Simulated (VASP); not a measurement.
# LuP (Fm-3m) in VASP: notebook, part 2 of 2

VASP 6.6.1. Earlier steps stand in the parts before.

### Step 3. Single point, PBEsol

Input file INCAR:

```
  PREC = Accurate
  ENCUT = 520
  EDIFF = 1E-7
  ISMEAR = -1
  SIGMA = 0.1
  LREAL = False
  LASPH = True
  NELM = 80
  ALGO = Normal
  ISIF = 2
  LWAVE = False
  LCHARG = False
  GGA = PS
  NBANDS = 22
```

Input file KPOINTS:

```
regular mesh
0
Gamma
  7 7 7
```

Input file POSCAR:

```
LuP
1.0
    0.0000000000      2.7618600000      2.7618600000
    2.7618600000      0.0000000000      2.7618600000
    2.7618600000      2.7618600000      0.0000000000
Lu P
1 1
Direct
    0.0000000000      0.0000000000      0.0000000000
    0.5000000000      0.5000000000      0.5000000000
```

Potentials or basis: VASP PAW PBE potentials, release 64 (Lu, P).

Run with:

```bash
$ cat potpaw_PBE.64/Lu/POTCAR potpaw_PBE.64/P/POTCAR > POTCAR
$ mpirun -np 1 vasp_std > vasp.out
```

OUTCAR:

```text
PREC = Accurate
   ENCUT = 520
   EDIFF = 1E-7
   ISMEAR = -1
   LREAL = False
   LASPH = True
   NELM = 80
   ISIF = 2
   GGA = PS

 ion  position               nearest neighbor table
   1  0.000  0.000  0.000-   2 2.76   2 2.76   2 2.76   2 2.76   2 2.76   2 2.76
   2  0.500  0.500  0.500-   1 2.76   1 2.76   1 2.76   1 2.76   1 2.76   1 2.76

  LATTYP: Found a face centered cubic cell.
 ALAT       =     5.5237200000

  Lattice vectors:

 A1 = (   0.0000000000,   2.7618600000,   2.7618600000)
 A2 = (   2.7618600000,   0.0000000000,   2.7618600000)
 A3 = (   2.7618600000,   2.7618600000,   0.0000000000)

Analysis of symmetry for initial positions (statically):
=====================================================================
 Subroutine PRICEL returns:
 Original cell was already a primitive cell.

 Routine SETGRP: Setting up the symmetry group for a
 face centered cubic supercell.

 Subroutine GETGRP returns: Found 48 space group operations
 (whereof 48 operations were pure point group operations)
 out of a pool of 48 trial point group operations.

The static configuration has the point symmetry O_h .

Analysis of symmetry for dynamics (positions and initial velocities):
=====================================================================
 Subroutine PRICEL returns:
 Original cell was already a primitive cell.

 Routine SETGRP: Setting up the symmetry group for a
 face centered cubic supercell.

 Subroutine GETGRP returns: Found 48 space group operations
 (whereof 48 operations were pure point group operations)
 out of a pool of 48 trial point group operations.

The dynamic configuration has the point symmetry O_h .

 Subroutine INISYM returns: Found 48 space group operations
 (whereof 48 operations are pure point group operations),
 and found     1 'primitive' translations

----------------------------------------------------------------------------------------

                                     Primitive cell

  volume of cell :      42.1342

  direct lattice vectors                    reciprocal lattice vectors
     0.000000000  2.761860000  2.761860000    -0.181037417  0.181037417  0.181037417
     2.761860000  0.000000000  2.761860000     0.181037417 -0.181037417  0.181037417
     2.761860000  2.761860000  0.000000000     0.181037417  0.181037417 -0.181037417

  length of vectors
     3.905859869  3.905859869  3.905859869     0.313566004  0.313566004  0.313566004

  position of ions in fractional coordinates (direct lattice)
     0.000000000  0.000000000  0.000000000
     0.500000000  0.500000000  0.500000000

  ion indices of the primitive-cell ions
   primitive index   ion index
                 1           1
                 2           2

----------------------------------------------------------------------------------------

 KPOINTS: regular mesh

Automatic generation of k-mesh.
 Grid dimensions read from file:
 generate k-points for:    7    7    7

 Generating k-lattice:

  Cartesian coordinates                     Fractional coordinates (reciprocal lattice)
    -0.025862488  0.025862488  0.025862488     0.142857143  0.000000000  0.000000000
     0.025862488 -0.025862488  0.025862488     0.000000000  0.142857143  0.000000000
     0.025862488  0.025862488 -0.025862488     0.000000000  0.000000000  0.142857143

  Length of vectors
     0.044795143  0.044795143  0.044795143

  Shift w.r.t. Gamma in fractional coordinates (k-lattice)
     0.000000000  0.000000000  0.000000000

 Subroutine IBZKPT returns following result:
 ===========================================

 Found     20 irreducible k-points:

 Following reciprocal coordinates:
            Coordinates               Weight
  0.000000  0.000000  0.000000      1.000000
  0.142857  0.000000  0.000000      8.000000
  0.285714  0.000000  0.000000      8.000000
  0.428571  0.000000  0.000000      8.000000
  0.142857  0.142857  0.000000      6.000000
  0.285714  0.142857  0.000000     24.000000
[... 12 lines left out ...]
 -0.428571  0.428571  0.142857     24.000000
 -0.285714  0.428571  0.142857     24.000000
   k-points           NKPTS =     20   k-points in BZ     NKDIM =     20   number of bands    NBANDS=     22
   number of dos      NEDOS =    301   number of ions     NIONS =      2
   total plane-waves  NPLWV =  27000
   dimension x,y,z NGX =    30 NGY =   30 NGZ =   30
   dimension x,y,z NGXF=    60 NGYF=   60 NGZF=   60
   ions per type =               1   1
   NGX,Y,Z   is equivalent  to a cutoff of  12.77, 12.77, 12.77 a.u.
   NGXF,Y,Z  is equivalent  to a cutoff of  25.54, 25.54, 25.54 a.u.
 SYSTEM =  unknown system
   PREC   = accura    normal or accurate (medium, high low for compatibility)
   ISTART =      0    job   : 0-new  1-cont  2-samecut
   ICHARG =      2    charge: 1-file 2-atom 10-const
   ISPIN  =      1    spin polarized calculation?
   LNONCOLLINEAR =      F non collinear calculations
   LSORBIT =      F    spin-orbit coupling
   LASPH  =      T    aspherical Exc in radial PAW
   ENCUT  =  520.0 eV  38.22 Ry    6.18 a.u.   7.26  7.26  7.26*2*pi/ulx,y,z
   NELM   =     80;   NELMIN=  2; NELMDL= -5     # of ELM steps
   EDIFF  = 0.1E-06   stopping-criterion for ELM
   LREAL  =      F    real-space projection
   EDIFFG = 0.1E-05   stopping-criterion for IOM
   NSW    =      0    number of steps for IOM
   IBRION =     -1    ionic relax: 0-MD 1-quasi-New 2-CG
   NFREE  =      0    steps in history (QN), initial steepest desc. (CG)
   ISIF   =      2    stress and relaxation
   ISYM   =      2    0-nonsym 1-usesym 2-fastsym
   POTIM  = 0.5000    time-step for ionic-motion
   TEBEG  =    0.0;   TEEND  =   0.0 temperature during run
   PSTRESS=    0.0 pullay stress
   NELECT =      30.0000    total number of electrons
   NUPDOWN=      -1.0000    fix difference up-down
   EMIN   =  10.00;   EMAX   =-10.00  energy-range for DOS
   EFERMI =   0.00;   METHOD = LEGACY
   ISMEAR =    -1;   SIGMA  =   0.10  broadening in eV -4-tet -1-fermi 0-gaus
   EFERMI_NEDOS =   21; number of points for ismear=-14 and -15
   IALGO  =     38    algorithm
   IMIX   =      4    mixing-type and parameters
     AMIX     =   0.40;   BMIX     =  1.00
     AMIX_MAG =   1.60;   BMIX_MAG =  1.00
  volume/ion in A,a.u.               =      21.07       142.17
  Fermi-wavevector in a.u.,A,eV,Ry     =   1.461853  2.762501 29.075828  2.137013
  Thomas-Fermi vector in A             =   2.578135
   LORBIT       =      0    0 simple, 1 ext, 2 COOP (PROOUT), +10 PAW based schemes
   GGA     = PS    functional components
   LHFCALC =     F    Hartree Fock is set to
   AEXX    =    0.0000 exact exchange contribution
   IVDW    =     0    specifies the selected vdW correction
   LEPSILON=     F    determine dielectric tensor
   LRPA    =     F    only Hartree local field effects (RPA)
 non-spin polarized calculation
  energy-cutoff  :      520.00
  volume of cell :       42.13
 maximum number of plane-waves:      1154
 NGX is ok and might be reduce to    30
   NGX = 15   NGY = 15   NGZ = 15

 number of electron      29.9999995 magnetization

 Free energy of the ion-electron system (eV)
  ---------------------------------------------------
  ext. energy  EPLUGINS =         0.00000000
  ---------------------------------------------------
  free energy    TOTEN  =       -13.89716886 eV

  energy without entropy =      -13.88876669  energy(sigma->0) =      -13.89296778

 E-fermi :   3.9334     XC(G=0): -11.0927

 val. band max:        3.8404980216   @ k =   0.1429   0.1429   0.0000
 cond. band min:       4.0745042156   @ k =   0.2857   0.2857   0.0000
 fundamental gap:      0.2340061940
 Fermi energy:         3.9333890667

 k-point     1 :       0.0000    0.0000    0.0000
  band No.  band energies     occupation
      1     -51.6495      2.00000
      2     -22.2717      2.00000
      3     -22.2717      2.00000
      4     -22.2717      2.00000
      5      -7.0418      2.00000
      6      -0.4788      2.00000
[... 14 lines left out ...]
     21       8.2859      0.00000
     22      12.7227      0.00000
[... 452 lines left out ...]
  band No.  band energies     occupation
      1     -51.6423      2.00000
      2     -22.3882      2.00000
      3     -22.3825      2.00000
      4     -22.3280      2.00000
      5      -5.2162      2.00000
      6      -0.4640      2.00000
[... 14 lines left out ...]
     21      12.7498      0.00000
     22      14.0468      0.00000

------------------------ aborting loop because EDIFF is reached ----------------------------------------

  FORCE on cell =-STRESS in cart. coord.  units (eV):
  Direction    XX          YY          ZZ          XY          YZ          ZX
  --------------------------------------------------------------------------------------
  -------------------------------------------------------------------------------------
  Total       -0.8665302     -0.8665302     -0.8665302      0.0000000     -0.0000000      0.0000000
  in kB      -32.9502967    -32.9502967    -32.9502967      0.0000000     -0.0000000      0.0000000
  external PRESSURE =     -32.9502967 kB  Pullay stress =       0.0000000 kB

 VOLUME and BASIS-vectors are now :
 -----------------------------------------------------------------------------
  energy-cutoff  :      520.00
  volume of cell :       42.13
      direct lattice vectors                 reciprocal lattice vectors
     0.000000000  2.761860000  2.761860000    -0.181037417  0.181037417  0.181037417
     2.761860000  0.000000000  2.761860000     0.181037417 -0.181037417  0.181037417
     2.761860000  2.761860000  0.000000000     0.181037417  0.181037417 -0.181037417

 POSITION                                       TOTAL-FORCE (eV/Angst)
 -----------------------------------------------------------------------------------
      0.00000      0.00000      0.00000         0.000000      0.000000      0.000000
      2.76186      2.76186      2.76186        -0.000000     -0.000000     -0.000000
 -----------------------------------------------------------------------------------
    total drift:                               -0.000000      0.000000      0.000000

  FREE ENERGIE OF THE ION-ELECTRON SYSTEM (eV)
  ---------------------------------------------------
  free  energy   TOTEN  =       -13.8971688618 eV

  energy  without entropy=      -13.8887666942  energy(sigma->0) =      -13.89296778
```

OSZICAR:

```text
N       E                     dE             d eps       ncg     rms          rms(c)
DAV:   1     0.119411017385E+03    0.11941E+03   -0.12304E+04  1254   0.437E+03
DAV:   2    -0.410096304391E+01   -0.12351E+03   -0.11765E+03   974   0.445E+02
DAV:   3    -0.140196503049E+02   -0.99187E+01   -0.97692E+01  1032   0.801E+01
DAV:   4    -0.143964660051E+02   -0.37682E+00   -0.37517E+00  1228   0.137E+01
DAV:   5    -0.144071572450E+02   -0.10691E-01   -0.10685E-01  1120   0.229E+00    0.661E+00
DAV:   6    -0.139296818156E+02    0.47748E+00   -0.98837E-01  1486   0.396E+01    0.359E+00
DAV:   7    -0.139023123954E+02    0.27369E-01   -0.30970E-01  1078   0.375E+00    0.151E+00
DAV:   8    -0.138969745946E+02    0.53378E-02   -0.33818E-02  1450   0.222E+00    0.212E-01
DAV:   9    -0.138970520249E+02   -0.77430E-04   -0.20862E-03  1420   0.718E-01    0.107E-01
DAV:  10    -0.138971591195E+02   -0.10709E-03   -0.25071E-04  1066   0.115E-01    0.339E-02
DAV:  11    -0.138971689389E+02   -0.98193E-05   -0.31177E-05  1358   0.509E-02    0.937E-03
DAV:  12    -0.138971691533E+02   -0.21442E-06   -0.31211E-06  1286   0.246E-02    0.210E-03
DAV:  13    -0.138971689283E+02    0.22496E-06   -0.70568E-07  1368   0.128E-02    0.928E-04
DAV:  14    -0.138971688618E+02    0.66569E-07   -0.55441E-08   602   0.558E-03
   1 F= -.13897169E+02 E0= -.13892968E+02  d E =-.840217E-02
```

stdout:

```text
POSCAR found type information on POSCAR LuP
 POSCAR found :  2 types and       2 ions
 scaLAPACK will be used
 -----------------------------------------------------------------------------
|                                                                             |
|                                                                             |
|     You enforced a specific xc type in the INCAR file but a different       |
|     I HOPE YOU KNOW WHAT YOU ARE DOING!                                     |
|                                                                             |
 -----------------------------------------------------------------------------

 LDA part: xc-table for (Slater+PW92), standard interpolation
 POSCAR, INCAR and KPOINTS ok, starting setup
 FFT: planning ... GRIDC
 FFT: planning ... GRID_SOFT
 FFT: planning ... GRID
 WAVECAR not read
 entering main loop
```

Wall time 13 s (1 thread of Intel Xeon 6975P-C (Granite Rapids), shared host); peak memory 0.18 GiB.

Results:

```
Free energy            : -13.8972 eV
Pressure               : -3.3 GPa
Band gap on the k mesh : zero (band 15 reaches 4.63 eV, above the bottom of band 16 at 3.48 eV)
```

Levels at points of the mesh, in eV from the Fermi level:
```csv
k point,band 12,band 13,band 14,band 15,band 16,band 17,band 18,band 19
"(0.00, 0.00, 0.00)",-4.31,0.70,0.70,0.70,1.66,1.66,1.66,2.51
```

Caveat: the PAW data sets were made with another functional, which shifts forces and pressure a little; spin-orbit coupling is left out, which moves the levels of the heavy elements.
